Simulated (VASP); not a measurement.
# TiPd (P4/mmm) in VASP: a series of runs

TiPd is run at these levels: PBEsol; tasks: single point.

All numbers are computed with VASP 6.6.1; they aren't measurements. Logs are shortened: lines on timing, memory, paths and dates and some standing lists are left out, and cuts for length are marked.

### Step 1. The cell of the first run

Symmetry: P4/mmm, No. 123, tetragonal system. Conventional cell: a = 3.021 Å, b = 3.021 Å, c = 3.100 Å, α = 90.00°, β = 90.00°, γ = 90.00°. Ti (site symmetry 4/mmm) has 8 Pd at 2.64 Å and 6 Ti at 3.02 to 3.10 Å within 3.5 Å. Pd (site symmetry 4/mmm) has 8 Ti at 2.64 Å and 6 Pd at 3.02 to 3.10 Å within 3.5 Å.

### Step 2. Single point, PBEsol (strain -0.050 along x and y, -0.025 along z)

File INCAR:

```
SYSTEM = TiPd
  PREC = Accurate
  ENCUT = 520
  EDIFF = 1E-6
  ISMEAR = 0
  SIGMA = 0.15
  LREAL = .False.
  LASPH = .True.
  NELM = 100
  ALGO = Fast
  ISIF = 2
  LWAVE = .False.
  LCHARG = .False.
  GGA = PS
  NBANDS = 18
```

File KPOINTS:

```
Automatic mesh
0
Gamma
  16 16 16
  0 0 0
```

File POSCAR:

```
TiPd
1.0
    3.0210000000      0.0000000000      0.0000000000
    0.0000000000      3.0210000000      0.0000000000
    0.0000000000      0.0000000000      3.1005000000
Ti Pd
1 1
Direct
    0.5000000000      0.5000000000      0.5000000000
    0.0000000000      0.0000000000      0.0000000000
```

Potentials or basis: VASP PAW PBE potentials, release 64 (Ti_sv, Pd).

Run with:

```bash
> cat potpaw_PBE.64/Ti_sv/POTCAR potpaw_PBE.64/Pd/POTCAR > POTCAR
> mpirun -np 1 vasp_std > vasp.out
```

OUTCAR:

```text
SYSTEM = TiPd
   PREC = Accurate
   ENCUT = 520
   EDIFF = 1E-6
   ISMEAR = 0
   LREAL = .False.
   LASPH = .True.
   NELM = 100
   ISIF = 2
   GGA = PS

 ion  position               nearest neighbor table
   1  0.500  0.500  0.500-   2 2.64   2 2.64   2 2.64   2 2.64   2 2.64   2 2.64   2 2.64   2 2.64

   2  0.000  0.000  0.000-   1 2.64   1 2.64   1 2.64   1 2.64   1 2.64   1 2.64   1 2.64   1 2.64

  LATTYP: Found a simple tetragonal cell.
 ALAT       =     3.0210000000
 C/A-ratio  =     1.0263157895

  Lattice vectors:

 A1 = (   3.0210000000,   0.0000000000,   0.0000000000)
 A2 = (   0.0000000000,   3.0210000000,   0.0000000000)
 A3 = (   0.0000000000,   0.0000000000,   3.1005000000)

Analysis of symmetry for initial positions (statically):
=====================================================================
 Subroutine PRICEL returns:
 Original cell was already a primitive cell.

 Routine SETGRP: Setting up the symmetry group for a
 simple tetragonal supercell.

 Subroutine GETGRP returns: Found 16 space group operations
 (whereof 16 operations were pure point group operations)
 out of a pool of 16 trial point group operations.

The static configuration has the point symmetry D_4h.

Analysis of symmetry for dynamics (positions and initial velocities):
=====================================================================
 Subroutine PRICEL returns:
 Original cell was already a primitive cell.

 Routine SETGRP: Setting up the symmetry group for a
 simple tetragonal supercell.

 Subroutine GETGRP returns: Found 16 space group operations
 (whereof 16 operations were pure point group operations)
 out of a pool of 16 trial point group operations.

The dynamic configuration has the point symmetry D_4h.

 Subroutine INISYM returns: Found 16 space group operations
 (whereof 16 operations are pure point group operations),
 and found     1 'primitive' translations

----------------------------------------------------------------------------------------

                                     Primitive cell

  volume of cell :      28.2965

  direct lattice vectors                    reciprocal lattice vectors
     3.021000000  0.000000000  0.000000000     0.331016220  0.000000000  0.000000000
     0.000000000  3.021000000  0.000000000     0.000000000  0.331016220  0.000000000
     0.000000000  0.000000000  3.100500000     0.000000000  0.000000000  0.322528624

  length of vectors
     3.021000000  3.021000000  3.100500000     0.331016220  0.331016220  0.322528624

  position of ions in fractional coordinates (direct lattice)
     0.500000000  0.500000000  0.500000000
[... 81 lines left out ...]
   NSW    =      0    number of steps for IOM
   IBRION =     -1    ionic relax: 0-MD 1-quasi-New 2-CG
   NFREE  =      0    steps in history (QN), initial steepest desc. (CG)
   ISIF   =      2    stress and relaxation
   ISYM   =      2    0-nonsym 1-usesym 2-fastsym
   POTIM  = 0.5000    time-step for ionic-motion
   TEBEG  =    0.0;   TEEND  =   0.0 temperature during run
   PSTRESS=    0.0 pullay stress
   NELECT =      22.0000    total number of electrons
   NUPDOWN=      -1.0000    fix difference up-down
   EMIN   =  10.00;   EMAX   =-10.00  energy-range for DOS
   EFERMI =   0.00;   METHOD = LEGACY
   ISMEAR =     0;   SIGMA  =   0.15  broadening in eV -4-tet -1-fermi 0-gaus
   EFERMI_NEDOS =   21; number of points for ismear=-14 and -15
   IALGO  =     68    algorithm
   IMIX   =      4    mixing-type and parameters
     AMIX     =   0.40;   BMIX     =  1.00
     AMIX_MAG =   1.60;   BMIX_MAG =  1.00
  volume/ion in A,a.u.               =      14.15        95.48
  Fermi-wavevector in a.u.,A,eV,Ry     =   1.505352  2.844702 30.831944  2.266084
  Thomas-Fermi vector in A             =   2.616212
   LORBIT       =      0    0 simple, 1 ext, 2 COOP (PROOUT), +10 PAW based schemes
   GGA     = PS    functional components
   LHFCALC =     F    Hartree Fock is set to
   AEXX    =    0.0000 exact exchange contribution
   IVDW    =     0    specifies the selected vdW correction
   LEPSILON=     F    determine dielectric tensor
   LRPA    =     F    only Hartree local field effects (RPA)
 non-spin polarized calculation
 RMM-DIIS sequential band-by-band and
 Gauss-broadening in eV      SIGMA  =   0.15
  energy-cutoff  :      520.00
  volume of cell :       28.30
 maximum number of plane-waves:       788
 NGX is ok and might be reduce to    24
   NGX = 11   NGY = 11   NGZ = 11

 number of electron      22.0000000 magnetization

 Free energy of the ion-electron system (eV)
  ---------------------------------------------------
  ext. energy  EPLUGINS =         0.00000000
  ---------------------------------------------------
  free energy    TOTEN  =       -15.15585622 eV

  energy without entropy =      -15.12323923  energy(sigma->0) =      -15.13954772

 E-fermi :  11.3759     XC(G=0): -13.1653

 val. band max:       11.3738198551   @ k =   0.5000   0.0625   0.4375
 cond. band min:      11.3769409566   @ k =   0.0625   0.0000   0.1875
 fundamental gap:      0.0031211015
 Fermi energy:        11.3758799771

 k-point     1 :       0.0000    0.0000    0.0000
  band No.  band energies     occupation
      1     -45.7236      2.00000
      2     -21.9917      2.00000
      3     -21.9462      2.00000
      4     -21.9462      2.00000
      5       3.3588      2.00000
      6       5.3217      2.00000
[... 481 lines left out ...]
      5       6.0574      2.00000
      6       6.5675      2.00000
[... 10 lines left out ...]
     17      24.9089      0.00000
     18      25.8316      0.00000

 [... further k-points ...]

------------------------ aborting loop because EDIFF is reached ----------------------------------------

  FORCE on cell =-STRESS in cart. coord.  units (eV):
  Direction    XX          YY          ZZ          XY          YZ          ZX
  --------------------------------------------------------------------------------------
  -------------------------------------------------------------------------------------
  Total        2.8361789      2.8361789      3.1845323      0.0000000      0.0000000      0.0000000
  in kB      160.5872349    160.5872349    180.3113453      0.0000000      0.0000000      0.0000000
  external PRESSURE =     167.1619384 kB  Pullay stress =       0.0000000 kB

 VOLUME and BASIS-vectors are now :
 -----------------------------------------------------------------------------
  energy-cutoff  :      520.00
  volume of cell :       28.30
      direct lattice vectors                 reciprocal lattice vectors
     3.021000000  0.000000000  0.000000000     0.331016220  0.000000000  0.000000000
     0.000000000  3.021000000  0.000000000     0.000000000  0.331016220  0.000000000
     0.000000000  0.000000000  3.100500000     0.000000000  0.000000000  0.322528624

 POSITION                                       TOTAL-FORCE (eV/Angst)
 -----------------------------------------------------------------------------------
      1.51050      1.51050      1.55025         0.000000      0.000000      0.000000
      0.00000      0.00000      0.00000         0.000000      0.000000      0.000000
 -----------------------------------------------------------------------------------
    total drift:                                0.000000      0.000000     -0.000000

  FREE ENERGIE OF THE ION-ELECTRON SYSTEM (eV)
  ---------------------------------------------------
  free  energy   TOTEN  =       -15.1558562225 eV

  energy  without entropy=      -15.1232392261  energy(sigma->0) =      -15.13954772
```

OSZICAR:

```text
N       E                     dE             d eps       ncg     rms          rms(c)
DAV:   1     0.194528164421E+03    0.19453E+03   -0.11254E+04 14596   0.143E+03
DAV:   2    -0.313436969332E+01   -0.19766E+03   -0.19171E+03 15218   0.371E+02
DAV:   3    -0.165127714479E+02   -0.13378E+02   -0.13223E+02 21784   0.896E+01
[... 22 lines left out ...]
RMM:  26    -0.151558507466E+02   -0.12634E-05   -0.10247E-05 11226   0.103E-02    0.143E-02
RMM:  27    -0.151558534690E+02   -0.27225E-05   -0.72160E-06 15579   0.166E-02    0.832E-03
RMM:  28    -0.151558548920E+02   -0.14230E-05   -0.65708E-06 12233   0.131E-02    0.479E-03
RMM:  29    -0.151558559230E+02   -0.10310E-05   -0.48373E-06 15311   0.151E-02    0.115E-03
RMM:  30    -0.151558562225E+02   -0.29952E-06   -0.25649E-06  9184   0.647E-03
   1 F= -.15155856E+02 E0= -.15139548E+02  d E =-.326170E-01
```

stdout:

```text
POSCAR found type information on POSCAR TiPd
 POSCAR found :  2 types and       2 ions
 scaLAPACK will be used
 -----------------------------------------------------------------------------
|                                                                             |
|                                                                             |
[... 21 lines left out ...]
WARNING in EDDRMM: call to ZHEGV failed, returncode =   6  3     13
WARNING in EDDRMM: call to ZHEGV failed, returncode =   8  4     18
WARNING in EDDRMM: call to ZHEGV failed, returncode =   6  3      9
WARNING in EDDRMM: call to ZHEGV failed, returncode =   6  3      2
WARNING in EDDRMM: call to ZHEGV failed, returncode =   6  3     11
WARNING in EDDRMM: call to ZHEGV failed, returncode =   6  3      5
WARNING in EDDRMM: call to ZHEGV failed, returncode =   6  3     17
WARNING in EDDRMM: call to ZHEGV failed, returncode =   6  3     18
```

Wall time 1.9 min (1 thread of Intel Xeon 6975P-C (Granite Rapids), shared host); peak memory 0.32 GiB.

Results:

| Property | Result |
| --- | --- |
| Free energy | -15.1559 eV |
| Pressure | 16.7 GPa |
| Band gap on the k mesh | zero (bands 11 and 12 overlap by 2.66 eV) |

Caveat: the cell differs from its parent crystal (strain -0.050 along x and y, -0.025 along z); the cell stands under pressure; the PAW data sets were made with another functional, which shifts forces and pressure a little.

### Step 3. Single point, PBEsol (strain -0.050 along x and y, +0.000 along z)

File INCAR:

```
ALGO = Fast
EDIFF = 1E-6
ENCUT = 520
GGA = PS
ISIF = 2
ISMEAR = 0
LASPH = T
LCHARG = F
LREAL = F
LWAVE = F
NBANDS = 18
NELM = 100
PREC = Accurate
SIGMA = 0.15
```

File KPOINTS:

```
k-points
0
Gamma
  16 16 16
```

POSCAR, as its differences from that of step 2:

```diff
@@ -4,3 +4,3 @@
     0.0000000000      3.0210000000      0.0000000000
-    0.0000000000      0.0000000000      3.1005000000
+    0.0000000000      0.0000000000      3.1800000000
 Ti Pd
```

Potentials or basis: VASP PAW PBE potentials, release 64 (Ti_sv, Pd).

Run with:

```bash
> cat potpaw_PBE.64/Ti_sv/POTCAR potpaw_PBE.64/Pd/POTCAR > POTCAR
> mpirun -np 1 vasp_std > vasp.out
```

It took 1.7 min on 1 thread of Intel Xeon 6975P-C (Granite Rapids), shared host; peak memory 0.32 GiB.

It converged, with:

```
Free energy            : -15.2253 eV
Pressure               : 10.7 GPa
Band gap on the k mesh : zero (bands 11 and 12 overlap by 2.66 eV)
```

Stress tensor (GPa, compression positive):
```
 9.81  0.00  0.00
 0.00  9.81  0.00
 0.00  0.00 12.50
```

Levels at points of the mesh, in eV from the Fermi level:
```csv
k point,band 7,band 8,band 9,band 10,band 11,band 12,band 13,band 14,band 15,band 16
"(0.00, 0.00, 0.00)",-5.81,-3.44,-3.44,-3.16,0.32,0.68,2.46,2.46,2.48,7.48
"(0.50, 0.00, 0.00)",-3.88,-3.69,-3.64,-2.94,-1.03,-0.24,0.08,0.49,1.67,3.54
"(0.50, 0.50, 0.00)",-4.70,-4.70,-1.95,-0.47,0.78,0.78,1.33,2.51,2.51,2.77
"(0.00, 0.00, 0.50)",-3.94,-3.57,-3.57,-2.80,-1.17,-0.96,0.56,0.56,1.86,2.86
"(0.50, 0.00, 0.50)",-4.35,-4.28,-2.22,-0.83,0.35,0.43,0.82,2.46,2.55,2.56
"(0.50, 0.50, 0.50)",-4.79,-2.16,-2.08,-1.92,-1.89,-1.89,2.53,2.82,7.52,8.90
```

Caveat: the cell differs from its parent crystal (strain -0.050 along x and y, +0.000 along z); the cell stands under pressure; the PAW data sets were made with another functional, which shifts forces and pressure a little.

### Step 4. Single point, PBEsol (strain -0.025 along x and y, -0.050 along z)

File INCAR:

```
PREC = Accurate
ENCUT = 520
EDIFF = 1E-6
ISMEAR = 0
SIGMA = 0.15
LREAL = False
LASPH = True
NELM = 60
ALGO = Fast
ISIF = 2
LWAVE = False
LCHARG = True
GGA = PS
LELF = True
LVHAR = True
NBANDS = 18
```

File KPOINTS:

```
regular mesh
0
Gamma
  16 16 16
```

File POSCAR:

```
TiPd
1.0
    3.1005000000      0.0000000000      0.0000000000
    0.0000000000      3.1005000000      0.0000000000
    0.0000000000      0.0000000000      3.0210000000
Ti Pd
1 1
Direct
    0.5000000000      0.5000000000      0.5000000000
    0.0000000000      0.0000000000      0.0000000000
```

Potentials or basis: VASP PAW PBE potentials, release 64 (Ti_sv, Pd).

Run with:

```bash
> cat potpaw_PBE.64/Ti_sv/POTCAR potpaw_PBE.64/Pd/POTCAR > POTCAR
> mpirun -np 1 vasp_std > vasp.out
```

OUTCAR:

```text
PREC = Accurate
   ENCUT = 520
   EDIFF = 1E-6
   ISMEAR = 0
   LREAL = False
   LASPH = True
   NELM = 60
   ISIF = 2
   GGA = PS

 ion  position               nearest neighbor table
   1  0.500  0.500  0.500-   2 2.66   2 2.66   2 2.66   2 2.66   2 2.66   2 2.66   2 2.66   2 2.66

   2  0.000  0.000  0.000-   1 2.66   1 2.66   1 2.66   1 2.66   1 2.66   1 2.66   1 2.66   1 2.66

  LATTYP: Found a simple tetragonal cell.
 ALAT       =     3.1005000000
 C/A-ratio  =     0.9743589744

  Lattice vectors:

 A1 = (   3.1005000000,   0.0000000000,   0.0000000000)
 A2 = (   0.0000000000,   3.1005000000,   0.0000000000)
 A3 = (   0.0000000000,   0.0000000000,   3.0210000000)

Analysis of symmetry for initial positions (statically):
=====================================================================
 Subroutine PRICEL returns:
 Original cell was already a primitive cell.

 Routine SETGRP: Setting up the symmetry group for a
 simple tetragonal supercell.

 Subroutine GETGRP returns: Found 16 space group operations
 (whereof 16 operations were pure point group operations)
 out of a pool of 16 trial point group operations.
[... 161 lines left out ...]
  free energy    TOTEN  =       -15.21997398 eV

  energy without entropy =      -15.18719044  energy(sigma->0) =      -15.20358221

 E-fermi :  10.9714     XC(G=0): -13.0167

 val. band max:       10.9670338160   @ k =   0.1875   0.1250   0.4375
 cond. band min:      10.9717351748   @ k =   0.2500   0.1875   0.0000
 fundamental gap:      0.0047013589
 Fermi energy:        10.9714332705

 k-point     1 :       0.0000    0.0000    0.0000
  band No.  band energies     occupation
      1     -46.1719      2.00000
      2     -22.4296      2.00000
      3     -22.4296      2.00000
      4     -22.3780      2.00000
      5       3.0986      2.00000
      6       5.1287      2.00000
[... 481 lines left out ...]
      5       5.6604      2.00000
      6       6.3026      2.00000
[... 10 lines left out ...]
     17      23.7345      0.00000
     18      24.6342      0.00000

 [... further k-points ...]

------------------------ aborting loop because EDIFF is reached ----------------------------------------

  FORCE on cell =-STRESS in cart. coord.  units (eV):
  Direction    XX          YY          ZZ          XY          YZ          ZX
  --------------------------------------------------------------------------------------
  -------------------------------------------------------------------------------------
  Total        2.0692308      2.0692308      1.7299085      0.0000000     -0.0000000      0.0000000
  in kB      114.1577289    114.1577289     95.4376037      0.0000000     -0.0000000      0.0000000
  external PRESSURE =     107.9176871 kB  Pullay stress =       0.0000000 kB

 VOLUME and BASIS-vectors are now :
 -----------------------------------------------------------------------------
  energy-cutoff  :      520.00
  volume of cell :       29.04
      direct lattice vectors                 reciprocal lattice vectors
     3.100500000  0.000000000  0.000000000     0.322528624  0.000000000  0.000000000
     0.000000000  3.100500000  0.000000000     0.000000000  0.322528624  0.000000000
     0.000000000  0.000000000  3.021000000     0.000000000  0.000000000  0.331016220

 POSITION                                       TOTAL-FORCE (eV/Angst)
 -----------------------------------------------------------------------------------
      1.55025      1.55025      1.51050         0.000000      0.000000      0.000000
      0.00000      0.00000      0.00000         0.000000      0.000000      0.000000
 -----------------------------------------------------------------------------------
    total drift:                                0.000000      0.000000     -0.000000

  FREE ENERGIE OF THE ION-ELECTRON SYSTEM (eV)
  ---------------------------------------------------
  free  energy   TOTEN  =       -15.2199739801 eV

  energy  without entropy=      -15.1871904364  energy(sigma->0) =      -15.20358221
```

stdout:

```text
POSCAR found type information on POSCAR TiPd
 POSCAR found :  2 types and       2 ions
 scaLAPACK will be used
 -----------------------------------------------------------------------------
|                                                                             |
|                                                                             |
[... 26 lines left out ...]
WARNING in EDDRMM: call to ZHEGV failed, returncode =   6  3      6
WARNING in EDDRMM: call to ZHEGV failed, returncode =   6  3      5
WARNING in EDDRMM: call to ZHEGV failed, returncode =   6  3      6
WARNING in EDDRMM: call to ZHEGV failed, returncode =   8  4      5
WARNING in EDDRMM: call to ZHEGV failed, returncode =   6  3      5
WARNING in EDDRMM: call to ZHEGV failed, returncode =   6  3     10
WARNING in EDDRMM: call to ZHEGV failed, returncode =   6  3     17
WARNING in EDDRMM: call to ZHEGV failed, returncode =   8  4     16
```

Run time: 1.9 min. Hardware: 1 thread of Intel Xeon 6975P-C (Granite Rapids), shared host; peak memory 0.32 GiB.

What came out:

```
Free energy            : -15.2200 eV
Pressure               : 10.8 GPa
Band gap on the k mesh : zero (bands 11 and 12 overlap by 2.44 eV)
```

Caveat: the cell differs from its parent crystal (strain -0.025 along x and y, -0.050 along z); the cell stands under pressure; the PAW data sets were made with another functional, which shifts forces and pressure a little.

### Step 5. The runs side by side

| cell | gap on the mesh (eV) | pressure (GPa) |
| --- | --- | --- |
| a = 3.021, b = 3.021, c = 3.100 Å, 2 atoms | none | 16.7 |
| a = 3.021, b = 3.021, c = 3.180 Å, 2 atoms | none | 10.7 |
| a = 3.100, b = 3.100, c = 3.021 Å, 2 atoms | none | 10.8 |

Alike in all rows: task single point; level PBEsol; potentials or basis VASP PAW PBE potentials, release 64 (Ti_sv, Pd); no spin polarisation; k mesh 16 × 16 × 16; cutoff (eV) 520; smearing gaussian 0.15 eV.

Caveats: the cell stands under pressure; the PAW data sets were made with another functional, which shifts forces and pressure a little.

Absolute energies hang on the potentials; compare differences alone.
